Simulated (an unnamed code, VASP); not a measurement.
# BAs: VASP beside the unnamed code, part 2 of 2

Aim: how closely do two programs agree when they are given the same cell, functional and k mesh? The structure shown is the start of the unnamed-code relaxation below; VASP solves that cell, so the two are compared at the walk's first step.

VASP 6.6.1 and the unnamed code.

So far. Step 3 (VASP: single point, PBE, start cell, pair 1): The run ends at a pressure of 9.28 GPa, with forces up to 0.12 eV/Å.

**6. VASP: single point, PBE, start cell, pair 2**

Level of this step: PBE; plane waves and PAW (B, As) (VASP).

The same cell, functional, mesh and smearing now go to VASP, with its own data sets.

Input file INCAR:

```
SYSTEM = BAs
PREC = Accurate
ENCUT = 420
EDIFF = 1E-06
NELM = 120
ISMEAR = 0
SIGMA = 0.02
LREAL = .FALSE.
ALGO = Normal
GGA = PE
NBANDS = 10
LORBIT = 11
LWAVE = .FALSE.
LCHARG = .FALSE.
ISIF = 2
LASPH = .TRUE.
GGA_COMPAT = .FALSE.
EFERMI = MIDGAP
KPAR = 2
```

Input file POSCAR:

```
BAs
1.0
    0.0751340000      2.3836110000      2.3836110000
    2.3836110000      0.0751340000      2.3836110000
    2.3836110000      2.3836110000      0.0751340000
B As
1 1
Direct
    0.9988162787      0.9988162787      0.9988162787
    0.7511837213      0.7511837213      0.7511837213
```

Input file KPOINTS:

```
Automatic mesh
0
Gamma
12 12 12
0 0 0
```

PAW data sets: B and As (PBE family, release 64).

Run with:

```
mpirun -np 2 vasp_std
```

Numbers of over 12 decimals in the logs are rounded to 6 here.

The log of the run:

```text
[... set-up lines as in an earlier step ...]
 entering main loop
       N       E                     dE             d eps       ncg     rms          rms(c)
DAV:   1     0.901646533941E+01    0.90165E+01   -0.33824E+03  3804   0.598E+02
DAV:   2    -0.115405332538E+02   -0.20557E+02   -0.19520E+02  5270   0.981E+01
DAV:   3    -0.120481524032E+02   -0.50762E+00   -0.50667E+00  4484   0.150E+01
DAV:   4    -0.120493400851E+02   -0.11877E-02   -0.11876E-02  4576   0.817E-01
[...]
DAV:  10    -0.112949655922E+02   -0.14547E-03   -0.20505E-04  4196   0.933E-02    0.127E-02
DAV:  11    -0.112949705050E+02   -0.49129E-05   -0.56018E-06  4740   0.176E-02    0.107E-02
DAV:  12    -0.112949708680E+02   -0.36299E-06   -0.21015E-06  4150   0.982E-03
   1 F= -.11294971E+02 E0= -.11294971E+02  d E =0.000000E+00
```

OUTCAR, selected parts (step 6):

```text
  Total        2.0288317      2.0288317      2.0288317     -0.8980314     -0.8980314     -0.8980314
  in kB      125.9646766    125.9646766    125.9646766    -55.7563457    -55.7563457    -55.7563457
  external PRESSURE =     125.9646766 kB  Pullay stress =       0.0000000 kB

 POSITION                                       TOTAL-FORCE (eV/Angst)
 -----------------------------------------------------------------------------------
      4.83662      4.83662      4.83662        -0.076500     -0.076500     -0.076500
      3.63750      3.63750      3.63750         0.076500      0.076500      0.076500
 -----------------------------------------------------------------------------------
    total drift:                               -0.000014     -0.000014     -0.000014

  FREE ENERGIE OF THE ION-ELECTRON SYSTEM (eV)
  ---------------------------------------------------
  free  energy   TOTEN  =       -11.2949708680 eV

  energy  without entropy=      -11.2949708680  energy(sigma->0) =      -11.29497087

[... 1 part as in an earlier step ...]

[... 2 further parts left out ...]
[key lines of the parts left out:]
E-fermi :   7.3243
```

The run ends at a pressure of 12.60 GPa, with forces up to 0.13 eV/Å.

**7. Comparison**

What differs besides the data sets and the points named for the pairs above, as far as they apply: the data sets hold 18 valence electrons in the unnamed code (on its PAW soft_1 files) and 8 in VASP. Total energies have different zeros and are not compared.

Forces (eV/Å; atoms numbered as in POSCAR):

```csv
atom,"unnamed code x, y, z","VASP x, y, z"
B1,"-0.067, -0.067, -0.067","-0.076, -0.076, -0.076"
As2,"0.067, 0.067, 0.067","0.076, 0.076, 0.076"
```

The forces differ by 9.1 meV/Å r.m.s., which is 11.8 % of the r.m.s. force of 0.076 eV/Å (both taken over all components).

**8. The unnamed code: relaxation, PBE**

The two programs are compared at the cell with which this relaxation starts, whose forces are those of its first step. The cell compared in this pair holds 26.77 Å³, against 25.81 Å³ for the pair before.

The structure compared here is the start of the unnamed-code relaxation; VASP solves that cell, so the two are compared at the walk's first step.

Input file input.yaml:

```yaml
crystal:
  lattice:
    - [0.0355499642, 2.3921206954, 2.3921206954]
    - [2.3921206954, 0.0355499642, 2.3921206954]
    - [2.3921206954, 2.3921206954, 0.0355499642]
  atoms:
    - { symbol: B, position: [-0.0003602282, -0.0003602282, -0.0003602282] }
    - { symbol: As, position: [0.7503602282, 0.7503602282, 0.7503602282] }
  conventional_axes: [[-1, 1, 0], [0, -1, 1], [1, 1, 1]]
kpoints:
  mp_grid: { grid: [12, 12, 12] }
hamiltonian:
  xc: pbe
  pseudopotentials: { kind: paw, paw: { folder: soft_1 } }
scf:
  occupations: { method: gaussian, width: 0.02 }
output:
  forces: true
  stress: true
  eigenvalues: true
relax:
  adjacent_minimum: "off"
  f_tol: 0.001
  max_steps: 60
  cell: { stress_tol: 0.01, fix: [a, b, gamma] }
```

Run with:

```
dft run input.yaml --threads 4 --pin off --max-ram 10240MiB --backend cpu --events-out ev --progress --plain --runs-dir out
```

The log of the run:

```text
[...]
Crystal: 2 atoms, lattice volume = 26.766 Å³
Basis set: ecut = 420 eV, 531 PW (Γ), exchange–correlation on 48×48×48 points (8 copies of the dense FFT grid, shifted against one another)
Bands: 13, of which v1, the nominal top of the filled ones, is band 9 counted from 1 (8 counted from 0)
Symmetry: 6 space group operations
[...]
k-points: 189 of 1728 (time reversal used)
[...]
k-point 188: bands = [... 5 lower, -1.8498, 2.0300, 9.2703, 9.2703, 14.0629, 15.8986, 15.8986, 19.9921]
--- Relaxed structure (4 steps of the walk, 4 accepted, 1 SCFs on fresh bases) ---
[...]
cell:  # Å, volume = 26.8276 Å³
    - [0.039229, 2.395800, 2.395800]
    - [2.395800, 0.039229, 2.395800]
    - [2.395800, 2.395800, 0.039229]
  atoms:
    - { symbol: B, position: [-0.000754508, -0.000754508, -0.000754508] }
    - { symbol: As, position: [0.750755, 0.750755, 0.750755] }
[key lines of the parts left out:]
SCF converged after 5 iterations
Free energy (F): -5012.086112 eV
Fermi energy:    11.555716 eV
P = ⅓ Tr σ = 5.1387 GPa (51.387 kbar)
```

Run time: 7.5 s. Hardware: 4 threads of Arm Neoverse V2, shared host; peak memory 0.41 GiB.

**9. VASP: single point, PBE, start cell, pair 3**

The same cell, functional, mesh and smearing now go to VASP, with its own data sets.

INCAR is that of step 6.

Input file POSCAR:

```
BAs
1.0
    0.0355500000      2.3921210000      2.3921210000
    2.3921210000      0.0355500000      2.3921210000
    2.3921210000      2.3921210000      0.0355500000
B As
1 1
Direct
    0.9996398185      0.9996398185      0.9996398185
    0.7503601815      0.7503601815      0.7503601815
```

KPOINTS is that of step 6.

Run with:

```
mpirun -np 2 vasp_std
```

The log of the run:

```text
[... set-up lines as in an earlier step ...]
 entering main loop
       N       E                     dE             d eps       ncg     rms          rms(c)
DAV:   1     0.939061818131E+01    0.93906E+01   -0.34149E+03  3780   0.597E+02
DAV:   2    -0.114969807343E+02   -0.20888E+02   -0.19908E+02  5200   0.975E+01
DAV:   3    -0.120565724167E+02   -0.55959E+00   -0.55851E+00  4494   0.155E+01
DAV:   4    -0.120580941354E+02   -0.15217E-02   -0.15216E-02  4524   0.892E-01
[...]
DAV:  10    -0.113825211327E+02   -0.15901E-03   -0.21393E-04  4164   0.943E-02    0.132E-02
DAV:  11    -0.113825266151E+02   -0.54824E-05   -0.57793E-06  4788   0.175E-02    0.114E-02
DAV:  12    -0.113825266393E+02   -0.24269E-07   -0.24167E-06  4136   0.946E-03
   1 F= -.11382527E+02 E0= -.11382527E+02  d E =0.000000E+00
```

Hardware: 2 MPI ranks of Intel Xeon Platinum 8488C (Sapphire Rapids), shared host.

OUTCAR, selected parts (step 9):

```text
  Total        1.0420057      1.0420057      1.0420057     -0.4167161     -0.4167161     -0.4167161
  in kB       62.3722377     62.3722377     62.3722377    -24.9437357    -24.9437357    -24.9437357
  external PRESSURE =      62.3722377 kB  Pullay stress =       0.0000000 kB

 POSITION                                       TOTAL-FORCE (eV/Angst)
 -----------------------------------------------------------------------------------
      4.81806      4.81806      4.81806        -0.057314     -0.057314     -0.057314
      3.61658      3.61658      3.61658         0.057314      0.057314      0.057314
 -----------------------------------------------------------------------------------
    total drift:                                0.000128      0.000128      0.000128

  FREE ENERGIE OF THE ION-ELECTRON SYSTEM (eV)
  ---------------------------------------------------
  free  energy   TOTEN  =       -11.3825266393 eV

  energy  without entropy=      -11.3825266393  energy(sigma->0) =      -11.38252664

[... 1 part as in an earlier step ...]

[... 2 further parts left out ...]
[key lines of the parts left out:]
E-fermi :   6.9198
```

The run ends at a pressure of 6.24 GPa, with forces up to 0.099 eV/Å.

**10. Comparison**

What differs besides the data sets and the points named for the pairs above, as far as they apply: the data sets hold 18 valence electrons in the unnamed code (on its PAW soft_1 files) and 8 in VASP. Total energies have different zeros and are not compared.

Forces (eV/Å; atoms numbered as in POSCAR):

```csv
atom,"unnamed code x, y, z","VASP x, y, z"
B1,"-0.053, -0.053, -0.053","-0.057, -0.057, -0.057"
As2,"0.053, 0.053, 0.053","0.057, 0.057, 0.057"
```

The forces differ by 4.4 meV/Å r.m.s., which is 7.6 % of the r.m.s. force of 0.057 eV/Å (both taken over all components).

**11. Summary of results**

| Property | Result |
| --- | --- |
| r.m.s. force difference (single point, PBE, start cell, pair 1) | 6.6 meV/Å |
| r.m.s. force difference (single point, PBE, start cell, pair 2) | 9.1 meV/Å |
| r.m.s. force difference (single point, PBE, start cell, pair 3) | 4.4 meV/Å |

What this shows: The r.m.s. force difference is 9.1 meV/Å (single point, PBE, start cell, pair 2), within the 12 meV/Å picked in this series as the mark of a large difference. The data sets hold unlike numbers of valence electrons (18 in the unnamed code and 8 in VASP), so part of the differences may come from the potentials. 13 further pairs of this series are not shown here. How closely two codes agree says nothing of how well the functional describes the real material.

[Lines on the potential files, build, host, timing and source positions are cut from VASP's logs without a mark.]

[Logs are printed without paths, hosts, clocks, repeated set-up lines and the standing remarks that a program may print on its own settings, such as how far it seeks lower states.]

[Hosts, paths, dates, database ids (printed as entryN), source tags and the programs' standing remarks are cut or masked in the printed files.]

[VASP runs that did not converge can be left out without a line of their own.]
